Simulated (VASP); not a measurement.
# A VASP study of Sr2MnSi2O7 (LDA + U): structure first, properties next

What structure and properties does LDA + U give Sr2MnSi2O7, and how near are they to the measured ones? The steps: relaxing cell and atoms (LDA + U), second relaxation, single point with fields (LDA + U), band structure (LDA + U), density of states (LDA + U), field gradients at the nuclei (LDA + U), volume scan with LDA + U, fit for LDA + U and ionic relaxation at fixed cell (LDA + U), changed input. The start is a cell from a database of measured crystal structures.

Method: LDA, DFT+U (Mn d 3 eV), spin-polarised from a ferromagnetic start; plane waves and PAW (Sr_sv, Mn_pv, Si, O), in VASP 6.6.1.

**Measured values to reproduce.**

“Magnetic structure of the noncentrosymmetric magnet Sr2MnSi2O7 through irreducible representation and magnetic space group analyses” (2024, arxiv:2410.04042) reports for Sr2MnSi2O7, melilite, tetragonal, by neutron powder diffraction, Rietveld (solid-state synthesised polycrystal, 10 K): lattice constant a (a = b, paramagnetic phase) 8.1215 ± 0.0002 Å; lattice constant c (c, paramagnetic phase) 5.1487 ± 0.0001 Å.

Report form: the programs' logs are mostly left out.

## (1) Set-up

Before any relaxation, the start is as follows. Symmetry: P-42_1m, No. 113, tetragonal system. Conventional cell: a = 8.132 Å, b = 8.132 Å, c = 5.159 Å, α = 90.00°, β = 90.00°, γ = 90.00°. Nearest to Sr lie 8 O at 2.57 to 2.82 Å. Nearest to Mn lie 4 O at 2.04 Å. Nearest to Si lie 4 O at 1.58 to 1.62 Å. Nearest to O lie 2 Si at 1.62 Å and 2 Sr at 2.69 Å. O has 1 Si at 1.58 Å and 3 Sr at 2.58 to 2.82 Å nearest. Nearest to O lie 1 Si at 1.60 Å and 1 Mn at 2.04 Å and 2 Sr at 2.57 to 2.74 Å. Farther neighbours and most contacts between anions are not listed.

## (2) Relaxing cell and atoms (LDA + U)

The start need not lie at this functional's minimum. ISIF = 3 frees volume, shape and positions, and EDIFFG sets the threshold on forces and stress at which the search stops. LDA, the lowest rung, knows the local density alone. A Hubbard U penalises fractional filling of the localised shell, which semilocal functionals favour.

Input file INCAR:

```
SYSTEM = Sr2MnSi2O7
PREC = Accurate
ENCUT = 520
EDIFF = 1E-06
NELM = 100
ISMEAR = 0
SIGMA = 0.05
LREAL = Auto
ALGO = Fast
GGA = CA
NBANDS = 124
ISPIN = 2
MAGMOM = 0 0 0 0 4 4 0 0 0 0 0 0 0 0 0 0 0 0 0 0 0 0 0 0
LDAU = .TRUE.
LDAUTYPE = 2
LDAUL = -1 2 -1 -1
LDAUU = 0 3 0 0
LDAUJ = 0 0 0 0
LDAUPRINT = 1
LASPH = .TRUE.
LMAXMIX = 4
LORBIT = 11
LWAVE = .FALSE.
LCHARG = .FALSE.
KPAR = 4
NCORE = 2
IBRION = 2
NSW = 60
ISIF = 3
EDIFFG = -0.01
```

Input file POSCAR:

```
Sr2MnSi2O7
1.0
    8.1315000000      0.0000000000      0.0000000000
    0.0000000000      8.1315000000      0.0000000000
    0.0000000000      0.0000000000      5.1588700000
Sr Mn Si O
4 2 4 14
Direct
    0.3332600000      0.1667400000      0.5069000000
    0.1667400000      0.6667400000      0.4931000000
    0.6667400000      0.8332600000      0.5069000000
    0.8332600000      0.3332600000      0.4931000000
    0.0000000000      0.0000000000      0.0000000000
    0.5000000000      0.5000000000      0.0000000000
    0.1362000000      0.3638000000      0.9399000000
    0.3638000000      0.8638000000      0.0601000000
    0.8638000000      0.6362000000      0.9399000000
    0.6362000000      0.1362000000      0.0601000000
    0.5000000000      0.0000000000      0.1420000000
    0.0000000000      0.5000000000      0.8580000000
    0.1420000000      0.3580000000      0.2453000000
    0.3580000000      0.8580000000      0.7547000000
    0.8580000000      0.6420000000      0.2453000000
    0.6420000000      0.1420000000      0.7547000000
    0.0767000000      0.2007000000      0.7940000000
    0.2007000000      0.9233000000      0.2060000000
    0.9233000000      0.7993000000      0.7940000000
    0.7993000000      0.0767000000      0.2060000000
    0.5767000000      0.2993000000      0.2060000000
    0.7007000000      0.5767000000      0.7940000000
    0.4233000000      0.7007000000      0.2060000000
    0.2993000000      0.4233000000      0.7940000000
```

Input file KPOINTS:

```
Automatic mesh
0
Gamma
3 3 5
0 0 0
```

The projector-augmented-wave data sets are Sr_sv, Mn_pv, Si and O (LDA family, release 64).

Launch:

```console
$ mpirun -np 8 vasp_std
```

Elapsed: 23 min, on 8 MPI ranks of Intel Xeon 6975P-C (Granite Rapids), shared host; peak memory 3.6 GiB; 2.9 h of CPU time.

The magnetic state follows from one typed start and may not be the lowest. Experiment finds antiferromagnetic order in this phase (below 3.4 K, arxiv:2410.22741), so this ferromagnetic run describes another state. The gap is read on the k-mesh alone, so it is an upper bound where the band edges lie off the mesh. The run keeps the 8 symmetry operations of its start, so it cannot find a distortion of lower symmetry.

Step by step (22 of 24):

| step | energy less that of the first step (eV) | largest force (eV/Å) | pressure (GPa) | volume (Å³) |
| --- | --- | --- | --- | --- |
| 1 | 0.0000 | 1.5451 | 0.23 | 341.11 |
| 2 | -0.0572 | 1.4766 | -6.63 | 342.09 |
| 3 | -0.3796 | 0.8398 | -3.63 | 341.61 |
| 4 | -0.6003 | 0.6549 | -0.08 | 327.75 |
| 5 | -0.6069 | 0.4617 | -0.64 | 329.72 |
| 6 | -0.6195 | 0.5339 | 0.87 | 325.98 |
| 8 | -0.6443 | 0.3683 | 0.58 | 326.54 |
| 9 | -0.6446 | 0.3102 | 0.55 | 326.64 |
| 10 | -0.6591 | 0.1234 | -0.02 | 327.46 |
| 11 | -0.6601 | 0.1196 | -0.21 | 327.77 |
| 12 | -0.6631 | 0.0659 | 0.00 | 327.34 |
| 13 | -0.6634 | 0.1015 | 0.10 | 327.16 |
| 14 | -0.6648 | 0.0718 | -0.02 | 327.13 |
| 15 | -0.6649 | 0.0616 | 0.00 | 327.14 |
| 16 | -0.6661 | 0.0508 | 0.02 | 327.13 |
| 17 | -0.6666 | 0.0928 | 0.04 | 327.13 |
| 19 | -0.6674 | 0.0222 | 0.05 | 327.19 |
| 20 | -0.6674 | 0.0220 | 0.05 | 327.19 |
| 21 | -0.6675 | 0.0176 | 0.04 | 327.26 |
| 22 | -0.6677 | 0.0275 | -0.02 | 327.46 |
| 23 | -0.6677 | 0.0336 | -0.03 | 327.52 |
| 24 | -0.6678 | 0.0079 | -0.03 | 327.54 |

| conventional cell, symmetrised | before | after | change |
| --- | --- | --- | --- |
| a (Å) | 8.132 | 8.030 | -1.2 % |
| b (Å) | 8.132 | 8.030 | -1.2 % |
| c (Å) | 5.159 | 5.079 | -1.5 % |
| volume (Å³/atom) | 14.21 | 13.65 | -4.0 % |

The atoms that moved most (Å, as changes of fractional coordinates times the final cell):

| atom | dx | dy | dz | length |
| --- | --- | --- | --- | --- |
| O11 | 0.000 | 0.000 | 0.133 | 0.133 |
| O12 | 0.000 | 0.000 | -0.133 | 0.133 |
| O22 | -0.058 | 0.016 | -0.027 | 0.065 |
| O19 | -0.016 | 0.058 | -0.027 | 0.065 |
| O24 | 0.058 | -0.016 | -0.027 | 0.065 |
| O21 | 0.016 | 0.058 | 0.027 | 0.065 |
| O23 | -0.016 | -0.058 | 0.027 | 0.065 |
| O20 | 0.058 | 0.016 | 0.027 | 0.065 |

The relaxed structure:

```cif
data_structure
_symmetry_space_group_name_H-M 'P 1'
_symmetry_Int_Tables_number 1
_cell_length_a 8.0305
_cell_length_b 8.0305
_cell_length_c 5.0790
_cell_angle_alpha 90.000
_cell_angle_beta 90.000
_cell_angle_gamma 90.000
_cell_volume 327.54
loop_
_atom_site_label
_atom_site_type_symbol
_atom_site_fract_x
_atom_site_fract_y
_atom_site_fract_z
_atom_site_occupancy
Sr1 Sr 0.33458 0.16542 0.50633 1
Sr2 Sr 0.16542 0.66542 0.49367 1
Sr3 Sr 0.66542 0.83458 0.50633 1
Sr4 Sr 0.83458 0.33458 0.49367 1
Mn5 Mn 0.00000 0.00000 0.00000 1
Mn6 Mn 0.50000 0.50000 0.00000 1
Si7 Si 0.13779 0.36221 0.93967 1
Si8 Si 0.36221 0.86221 0.06033 1
Si9 Si 0.86221 0.63779 0.93967 1
Si10 Si 0.63779 0.13779 0.06033 1
O11 O 0.50000 0.00000 0.16820 1
O12 O 0.00000 0.50000 0.83180 1
O13 O 0.13957 0.36043 0.25503 1
O14 O 0.36043 0.86043 0.74497 1
O15 O 0.86043 0.63957 0.25503 1
O16 O 0.63957 0.13957 0.74497 1
O17 O 0.07865 0.19354 0.78868 1
O18 O 0.19354 0.92135 0.21132 1
O19 O 0.92135 0.80646 0.78868 1
O20 O 0.80646 0.07865 0.21132 1
O21 O 0.57865 0.30646 0.21132 1
O22 O 0.69354 0.57865 0.78868 1
O23 O 0.42135 0.69354 0.21132 1
O24 O 0.30646 0.42135 0.78868 1
```

Numbers from this step:

- electrons: 166
- bands: 124
- irreducible k-points: 9
- symmetry operations: 8
- free energy (TOTEN): -196.2356 eV
- Fermi energy: 3.827 eV
- pressure: -0.02909 GPa
- moment of the cell, from the last line of the log: 10 μB
- metallic: no
- valence top at k: 0, 0, 0.4
- conduction bottom at k: 0, 0, 0
- least direct gap at k: 0, 0, 0
- SCF cycles over all ionic steps: 289
- gap on the k-mesh: 2.339 eV
- least direct gap on the k-mesh: 2.475 eV

Spin moment in the PAW sphere by atom:

| atom | spin moment in the PAW sphere (μB) |
| --- | --- |
| Sr1 | 0.00 |
| Sr2 | 0.00 |
| Sr3 | 0.00 |
| Sr4 | 0.00 |
| Mn5 | 4.48 |
| Mn6 | 4.48 |
| Si7 | 0.01 |
| Si8 | 0.01 |
| Si9 | 0.01 |
| Si10 | 0.01 |
| O11 | 0.00 |
| O12 | 0.00 |
| O13 | 0.01 |
| O14 | 0.01 |
| O15 | 0.01 |
| O16 | 0.01 |
| O17 | 0.04 |
| O18 | 0.04 |
| O19 | 0.04 |
| O20 | 0.04 |
| O21 | 0.04 |
| O22 | 0.04 |
| O23 | 0.04 |
| O24 | 0.04 |

It ends with a largest force of 0.008 eV/Å and a pressure of -0.03 GPa. The volume lies -4.0 % from that of the database's start, which holds the thermal and zero-point expansion of its experiment. LDA is known to overbind.

## (3) Second relaxation

The basis stayed that of the start cell while the cell moved. A rerun from the cell reached resets it; the error of the finite cutoff stays.

INCAR is that of step 2.

Input file POSCAR:

```
Sr2MnSi2O7
1.0
    8.0304670165      0.0000000000      0.0000000000
    0.0000000000      8.0304670165      0.0000000000
    0.0000000000      0.0000000000      5.0790296646
Sr Mn Si O
4 2 4 14
Direct
    0.3345770917      0.1654229083      0.5063260309
    0.1654229083      0.6654229083      0.4936739691
    0.6654229083      0.8345770917      0.5063260309
    0.8345770917      0.3345770917      0.4936739691
    0.0000000000      0.0000000000      0.0000000000
    0.5000000000      0.5000000000      0.0000000000
    0.1377929865      0.3622070135      0.9396728049
    0.3622070135      0.8622070135      0.0603271951
    0.8622070135      0.6377929865      0.9396728049
    0.6377929865      0.1377929865      0.0603271951
    0.5000000000      0.0000000000      0.1681971946
    0.0000000000      0.5000000000      0.8318028054
    0.1395688079      0.3604311921      0.2550303602
    0.3604311921      0.8604311921      0.7449696398
    0.8604311921      0.6395688079      0.2550303602
    0.6395688079      0.1395688079      0.7449696398
    0.0786485217      0.1935386624      0.7886769092
    0.1935386624      0.9213514783      0.2113230908
    0.9213514783      0.8064613376      0.7886769092
    0.8064613376      0.0786485217      0.2113230908
    0.5786485217      0.3064613376      0.2113230908
    0.6935386624      0.5786485217      0.7886769092
    0.4213514783      0.6935386624      0.2113230908
    0.3064613376      0.4213514783      0.7886769092
```

KPOINTS is that of step 2.

Launch:

```console
$ mpirun -np 8 vasp_std
```

Wall time 3.3 min (8 MPI ranks); peak memory 3.4 GiB.

Little changed from the start: no atom moved by 0.005 Å and no cell edge by 0.1 %.

This step gave:

```
free energy (TOTEN)             : -196.2210 eV
Fermi energy                    : 3.809 eV
pressure                        : -0.01378 GPa
SCF cycles over all ionic steps : 47
gap on the k-mesh               : 2.341 eV
least direct gap on the k-mesh  : 2.477 eV
```

It ends with a largest force of 0.008 eV/Å and a pressure of -0.01 GPa. The volume moved by under 0.01 %: the run met its threshold at the first step.

## (4) Single point with fields (LDA + U)

The relaxed cell gets a fresh self-consistent run, on a basis set for its own volume, to fix the density and to check the remaining stress.

INCAR: that of step 3 with these lines changed.

```diff
@@ -23,8 +23,6 @@
 LWAVE = .FALSE.
-LCHARG = .FALSE.
-KPAR = 4
+LCHARG = .TRUE.
 NCORE = 2
-IBRION = 2
-NSW = 60
-ISIF = 3
-EDIFFG = -0.01
+ISIF = 2
+LELF = .TRUE.
+LVHAR = .TRUE.
```

POSCAR is that of step 3.

KPOINTS is that of step 3.

Launch:

```console
$ mpirun -np 8 vasp_std
```

The job ended after 3.5 min (8 MPI ranks; peak memory 1.8 GiB).

With spin, VASP writes an ELF for each channel.

Numbers from this step:

| Item | Value |
| --- | --- |
| SCF cycles | 47 |
| Fermi energy | 3.775 eV |
| pressure | -0.007328 GPa |
| gap on the k-mesh | 2.339 eV |
| least direct gap on the k-mesh | 2.476 eV |

Valence electrons inside each PAW sphere by angular momentum. Sphere charges, by row:

| atom | s (e) | p (e) | d (e) | tot (e) |
| --- | --- | --- | --- | --- |
| Sr1 | 2.001 | 5.792 | 0.205 | 7.998 |
| Sr2 | 2.001 | 5.792 | 0.205 | 7.998 |
| Sr3 | 2.001 | 5.792 | 0.205 | 7.998 |
| Sr4 | 2.001 | 5.792 | 0.205 | 7.998 |
| Mn5 | 0.25 | 6.259 | 5.003 | 11.51 |
| Mn6 | 0.25 | 6.259 | 5.003 | 11.51 |
| Si7 | 0.681 | 1.045 | 0 | 1.726 |
| Si8 | 0.681 | 1.045 | 0 | 1.726 |
| Si9 | 0.681 | 1.045 | 0 | 1.726 |
| Si10 | 0.681 | 1.045 | 0 | 1.726 |
| O11 | 1.546 | 3.679 | 0 | 5.225 |
| O12 | 1.546 | 3.679 | 0 | 5.225 |
| O13 | 1.548 | 3.523 | 0 | 5.071 |
| O14 | 1.548 | 3.523 | 0 | 5.071 |
| O15 | 1.548 | 3.523 | 0 | 5.071 |
| O16 | 1.548 | 3.523 | 0 | 5.071 |
| O17 | 1.544 | 3.564 | 0 | 5.109 |
| O18 | 1.544 | 3.564 | 0 | 5.109 |
| O19 | 1.544 | 3.564 | 0 | 5.109 |
| O20 | 1.544 | 3.564 | 0 | 5.109 |
| O21 | 1.544 | 3.564 | 0 | 5.109 |
| O22 | 1.544 | 3.564 | 0 | 5.109 |
| O23 | 1.544 | 3.564 | 0 | 5.109 |
| O24 | 1.544 | 3.564 | 0 | 5.109 |

Spin density in the ac plane at fractional y = 0.000, with atoms of Mn and O within 0.2 Å of it.

Values in e/Å³, 7 rows by 16 columns, each cell a mean:
```
2.7 0.6 0.1 0.0 0.0 0.0 0.0 0.0 0.0 0.0 0.0 0.0 0.0 0.0 0.3 1.8
0.1 0.1 0.0 0.0 0.0 0.0 0.0 0.0 0.0 0.0 0.0 0.0 0.0 0.0 0.0 0.1
0.0 0.0 0.0 0.0 0.0 0.0 0.0 0.0 0.0 0.0 0.0 0.0 0.0 0.0 0.0 0.0
0.0 0.0 0.0 0.0 0.0 0.0 0.0 0.0 0.0 0.0 0.0 0.0 0.0 0.0 0.0 0.0
0.0 0.0 0.0 0.0 0.0 0.0 0.0 0.0 0.0 0.0 0.0 0.0 0.0 0.0 0.0 0.0
0.3 0.1 0.0 0.0 0.0 0.0 0.0 0.0 0.0 0.0 0.0 0.0 0.0 0.0 0.0 0.2
4.2 0.9 0.1 0.0 0.0 0.0 0.0 0.0 0.0 0.0 0.0 0.0 0.0 0.0 0.3 2.8
```
Columns run along a (8.0 Å), rows up along c (5.1 Å). Atoms in or near the plane, at fractional coordinates: Mn at (0.00, 0.00), O at (0.50, 0.17).

ELF of up spins in the ac plane at fractional y = 0.000, with atoms of Mn and O within 0.2 Å of it. It is the smooth field of the valence electrons, not physical close to the nuclei.

Ten even steps from '0' (0.00) to '9' (0.84), each cell a mean:
```
0231101111222111101231
3321002331000233100233
2210003553001454100112
0000002342001343100000
0000000111000110000000
0000000000000000000000
0000000000000000000000
0024420000342000135310
0148973015897201588620
1159996138999613899731
3238996249758823899612
2324775259889823676223
0221332136887522332230
```
Columns run along a (8.0 Å), rows up along c (5.1 Å). Atoms in or near the plane, at fractional coordinates: Mn at (0.00, 0.00), O at (0.50, 0.17).

Electrostatic potential energy in the ac plane at fractional y = 0.000, with atoms of Mn and O within 0.2 Å of it. With pseudopotentials it is smooth inside the atoms' cores, unlike the true potential.

Values in eV, 7 rows by 16 columns, each cell a mean:
```
-38 -21   0   3   2   1   1   2   3   2   1   2   3   2 -10 -34
 -3   1   3   4   4   3   4   4   4   4   3   3   4   3   2  -1
  4   4   4   3   2   1   2   3   3   2   1   1   2   3   4   4
  4   4   4   3   0  -1   0   1   2   0  -1   0   2   4   4   4
  4   4   3   2   2   1   1  -2  -4   1   1   2   2   2   4   4
-10  -2  -1  -5   1   0  -3 -37 -44 -13   0   1  -2  -4  -1  -7
-44 -27  -1   2   1  -3  -4 -15 -21  -6  -4  -1   2   1 -14 -40
```
Columns run along a (8.0 Å; values clipped at the 3rd and 97th percentile), rows up along c (5.1 Å). Atoms in or near the plane, at fractional coordinates: Mn at (0.00, 0.00), O at (0.50, 0.17).

In this run the pressure is -0.01 GPa, small enough to go on.

[end of part 1 of 3]

[Lines on the potential files, build, host, timing and source positions are cut from VASP's logs without a mark.]

[Logs are printed without paths, hosts, clocks, repeated set-up lines and the standing remarks that a program may print on its own settings, such as how far it seeks lower states.]

[Hosts, paths, dates, database ids (printed as entryN), source tags and the programs' standing remarks are cut or masked in the printed files.]

[A measured line is paired with the nearest computed mode of its activity, which favours agreement.]

[In band tables of VASP the shares of atoms and orbitals are scaled to a sum of 1 inside the atoms' spheres.]
